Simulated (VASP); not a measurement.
# CsLuS2 in VASP: notebook, part 2 of 2

VASP 6.6.1. The steps go on from the part before.

**4. Single point, PBEsol (equal xy, yz and zx engineering shears of -0.5 %)**

Contents of INCAR:

```
SYSTEM = CsLuS2
PREC     = Accurate       ! precision mode
ENCUT    = 520            ! plane-wave cutoff, eV
EDIFF    = 1E-6           ! SCF threshold, eV
ISMEAR   = 0              ! smearing method
SIGMA    = 0.01           ! smearing width, eV
LREAL    = .False.        ! projectors in reciprocal space
LASPH    = .True.         ! aspherical terms in the spheres
NELM     = 100            ! most SCF steps
ALGO     = Normal         ! electronic algorithm
ISIF     = 2              ! what is computed and relaxed
LWAVE    = .False.        ! write WAVECAR
LCHARG   = .True.         ! write CHGCAR
GGA      = PS             ! functional
LELF     = .True.         ! ELF
LVHAR    = .True.       
NBANDS   = 31             ! bands
```

Contents of KPOINTS:

```
Automatic mesh
0
Gamma
  6 6 6
  0 0 0
```

Contents of POSCAR:

```
CsLuS2
1.0
    1.9529367999      1.1158807702      7.8996767005
   -1.9981770768      1.1257585548      7.9095544852
   -0.0140657260     -2.3009453280      7.9131700053
Cs Lu S
1 1 2
Direct
    0.0000000000      0.0000000000      0.0000000000
    0.5000000000      0.5000000000      0.5000000000
    0.7706930371      0.7738711853      0.7744515001
    0.2293069629      0.2261288147      0.2255484999
```

Potentials or basis: VASP PAW PBE potentials, release 64 (Cs_sv, Lu, S).

Run with:

```sh
$ cat potpaw_PBE.64/Cs_sv/POTCAR potpaw_PBE.64/Lu/POTCAR potpaw_PBE.64/S/POTCAR > POTCAR
$ mpirun -np 1 vasp_std > vasp.out
```

OUTCAR:

```text
SYSTEM = CsLuS2
   PREC = Accurate
   ENCUT = 520
   EDIFF = 1E-6
   ISMEAR = 0
   LREAL = .False.
   LASPH = .True.
   NELM = 100
   ISIF = 2
   GGA = PS

 ion  position               nearest neighbor table
   1  0.000  0.000  0.000-
   2  0.500  0.500  0.500-   4 2.69   3 2.69   3 2.69   4 2.69   3 2.70   4 2.70
   3  0.771  0.774  0.774-   2 2.69   2 2.69   2 2.70
   4  0.229  0.226  0.226-   2 2.69   2 2.69   2 2.70

  LATTYP: Found a triclinic cell.
 ALAT       =     3.9511385711
 B/A-ratio  =     1.0021599974
 C/A-ratio  =     2.0788058205
 COS(alpha) =     0.0024478567
 COS(beta)  =     0.2350216864
 COS(gamma) =     0.5032376682

  Lattice vectors:

 A1 = (  -3.9511138767,   0.0098777846,   0.0098777847)
 A2 = (  -1.9841113508,   3.4267038828,  -0.0036155201)
 A3 = (  -1.9529367999,  -1.1158807702,  -7.8996767005)

Analysis of symmetry for initial positions (statically):
=====================================================================
 Subroutine PRICEL returns:
 Original cell was already a primitive cell.

[... 171 lines left out ...]

  energy without entropy =      -21.98681630  energy(sigma->0) =      -21.98681630

 E-fermi :   2.5033     XC(G=0):  -9.7399

 val. band max:        2.4446088260   @ k =   0.0000   0.0000   0.0000
 cond. band min:       4.2511140797   @ k =   0.0000   0.5000   0.5000
 fundamental gap:      1.8065052537
 Fermi energy:         2.5033163654

 k-point     1 :       0.0000    0.0000    0.0000
  band No.  band energies     occupation
      1     -52.4846      2.00000
      2     -23.2299      2.00000
      3     -23.1124      2.00000
      4     -23.1107      2.00000
      5     -18.8355      2.00000
      6      -9.3533      2.00000
[... 805 lines left out ...]
     30       9.1690      0.00000
     31       9.2186      0.00000

 [... further k-points ...]

------------------------ aborting loop because EDIFF is reached ----------------------------------------

  FORCE on cell =-STRESS in cart. coord.  units (eV):
  Direction    XX          YY          ZZ          XY          YZ          ZX
  --------------------------------------------------------------------------------------
  -------------------------------------------------------------------------------------
  Total        0.2044846      0.1309843      0.1393649      0.1467671      0.0990665      0.1383229
  in kB        3.0645885      1.9630474      2.0886474      2.1995827      1.4846993      2.0730303
  external PRESSURE =       2.3720944 kB  Pullay stress =       0.0000000 kB

 VOLUME and BASIS-vectors are now :
 -----------------------------------------------------------------------------
  energy-cutoff  :      520.00
  volume of cell :      106.91
      direct lattice vectors                 reciprocal lattice vectors
     1.952936800  1.115880770  7.899676700     0.253568238  0.146865228  0.043155332
    -1.998177077  1.125758555  7.909554485    -0.252624478  0.145596575  0.041886679
    -0.014065726 -2.300945328  7.913170005    -0.000626806 -0.292144850  0.041422320

 POSITION                                       TOTAL-FORCE (eV/Angst)
 -----------------------------------------------------------------------------------
      0.00000      0.00000      0.00000         0.000000      0.000000      0.000000
     -0.02965     -0.02965     11.86120         0.000000      0.000000      0.000000
     -0.05211     -0.05078     18.33757        -0.000199      0.000059     -0.017753
     -0.00720     -0.00853      5.38483         0.000199     -0.000059      0.017753
 -----------------------------------------------------------------------------------
    total drift:                                0.000000      0.000000      0.000000

  FREE ENERGIE OF THE ION-ELECTRON SYSTEM (eV)
  ---------------------------------------------------
  free  energy   TOTEN  =       -21.9868162982 eV

  energy  without entropy=      -21.9868162982  energy(sigma->0) =      -21.98681630
```

OSZICAR:

```text
N       E                     dE             d eps       ncg     rms          rms(c)
DAV:   1     0.326022832472E+03    0.32602E+03   -0.19364E+04 10136   0.386E+03
DAV:   2     0.210712192804E+02   -0.30495E+03   -0.28617E+03  9123   0.629E+02
DAV:   3    -0.197584946257E+02   -0.40830E+02   -0.40109E+02  8581   0.120E+02
DAV:   4    -0.230446727854E+02   -0.32862E+01   -0.32706E+01 11943   0.321E+01
DAV:   5    -0.231344880687E+02   -0.89815E-01   -0.89721E-01  9861   0.402E+00    0.807E+00
DAV:   6    -0.220283326696E+02    0.11062E+01   -0.18975E+00 11804   0.592E+01    0.523E+00
DAV:   7    -0.220090015022E+02    0.19331E-01   -0.22901E+00  9405   0.638E+00    0.267E+00
DAV:   8    -0.219896659453E+02    0.19336E-01   -0.28898E-01  9630   0.587E+00    0.764E-01
DAV:   9    -0.219860828782E+02    0.35831E-02   -0.23749E-02 10656   0.248E+00    0.288E-01
DAV:  10    -0.219864616620E+02   -0.37878E-03   -0.53152E-03 11511   0.496E-01    0.192E-01
DAV:  11    -0.219868775588E+02   -0.41590E-03   -0.93631E-04  9786   0.314E-01    0.770E-02
DAV:  12    -0.219868058572E+02    0.71702E-04   -0.39369E-04  9519   0.250E-01    0.197E-02
DAV:  13    -0.219868155435E+02   -0.96863E-05   -0.10971E-04  9678   0.545E-02    0.845E-03
DAV:  14    -0.219868162982E+02   -0.75471E-06   -0.72568E-06  9463   0.230E-02
   1 F= -.21986816E+02 E0= -.21986816E+02  d E =-.280986E-19
```

stdout:

```text
POSCAR found type information on POSCAR CsLuS
 POSCAR found :  3 types and       4 ions
 scaLAPACK will be used
 -----------------------------------------------------------------------------
|                                                                             |
|                                                                             |
|     You enforced a specific xc type in the INCAR file but a different       |
|     I HOPE YOU KNOW WHAT YOU ARE DOING!                                     |
|                                                                             |
 -----------------------------------------------------------------------------

 LDA part: xc-table for (Slater+PW92), standard interpolation
 POSCAR, INCAR and KPOINTS ok, starting setup
 FFT: planning ... GRIDC
 FFT: planning ... GRID_SOFT
 FFT: planning ... GRID
 WAVECAR not read
 entering main loop
```

Wall time 40 min (1 thread of Oxide Virtual Turin-like, shared host); peak memory 0.81 GiB.

What came out:

| Item | Value |
| --- | --- |
| Free energy | -21.9868 eV |
| Pressure | 0.2 GPa |
| Largest force | 0.018 eV/Å |
| Band gap on the k mesh | 1.81 eV (least direct gap 2.53 eV) |

Forces in eV/Å, atoms in the order of the input:
```
Cs   0.000  0.000  0.000
Lu   0.000  0.000  0.000
S    0.000  0.000 -0.018
S    0.000  0.000  0.018
```

Levels at points of the mesh, in eV from the valence-band top:
| k point | band 19 | band 20 | band 21 | band 22 | band 23 | band 24 | band 25 | band 26 | band 27 | band 28 |
| --- | --- | --- | --- | --- | --- | --- | --- | --- | --- | --- |
| (0.00, 0.00, 0.00) | -1.82 | -1.81 | -0.12 | -0.02 | 0.00 | 2.71 | 3.59 | 3.60 | 3.63 | 5.21 |
| (0.50, 0.00, 0.00) | -2.61 | -1.52 | -1.35 | -1.31 | -1.01 | 2.57 | 2.96 | 5.03 | 5.25 | 5.70 |
| (0.00, 0.50, 0.00) | -2.62 | -1.50 | -1.35 | -1.31 | -0.98 | 2.57 | 2.99 | 5.01 | 5.24 | 5.69 |
| (0.50, 0.50, 0.00) | -2.13 | -1.94 | -1.65 | -0.83 | -0.72 | 1.81 | 4.03 | 5.05 | 5.54 | 5.91 |
| (0.00, 0.00, 0.50) | -2.62 | -1.51 | -1.34 | -1.32 | -1.00 | 2.57 | 2.99 | 5.00 | 5.24 | 5.70 |
| (0.50, 0.00, 0.50) | -2.13 | -1.93 | -1.63 | -0.82 | -0.73 | 1.82 | 4.03 | 5.04 | 5.54 | 5.92 |
| (0.00, 0.50, 0.50) | -2.10 | -1.94 | -1.65 | -0.85 | -0.74 | 1.81 | 4.02 | 5.06 | 5.55 | 5.89 |
| (0.50, 0.50, 0.50) | -1.78 | -1.76 | -0.96 | -0.12 | -0.10 | 3.12 | 3.67 | 3.69 | 3.72 | 5.28 |

Caveat: the cell differs from its parent crystal (equal xy, yz and zx engineering shears of -0.5 %); the PAW data sets were made with another functional, which shifts forces and pressure a little; spin-orbit coupling is left out, which moves the levels of the heavy elements. A k mesh can miss the band edges.

**5. The runs side by side**

```csv
cell,gap on the mesh (eV),pressure (GPa),largest force (eV/Å)
"a = 8.268 Å, angles 27.6°, 4 atoms, atomic positions A",1.82,0.0,0.02
"a = 8.271 Å, angles 27.8°, 4 atoms, atomic positions B",1.86,-0.5,0.02
"a = 8.214, b = 8.235, c = 8.241 Å, angles 27.8, 27.7, 27.8°, 4 atoms, atomic positions C",1.81,0.2,0.02
```

Alike in all rows: task single point; level PBEsol; potentials or basis VASP PAW PBE potentials, release 64 (Cs_sv, Lu, S); no spin polarisation; k mesh 6 × 6 × 6; cutoff (eV) 520; smearing gaussian 0.01 eV.

Caveats: the PAW data sets were made with another functional, which shifts forces and pressure a little; spin-orbit coupling is left out, which moves the levels of the heavy elements.

Total energies depend on the potentials used, so only differences within one code and one set of settings carry meaning.
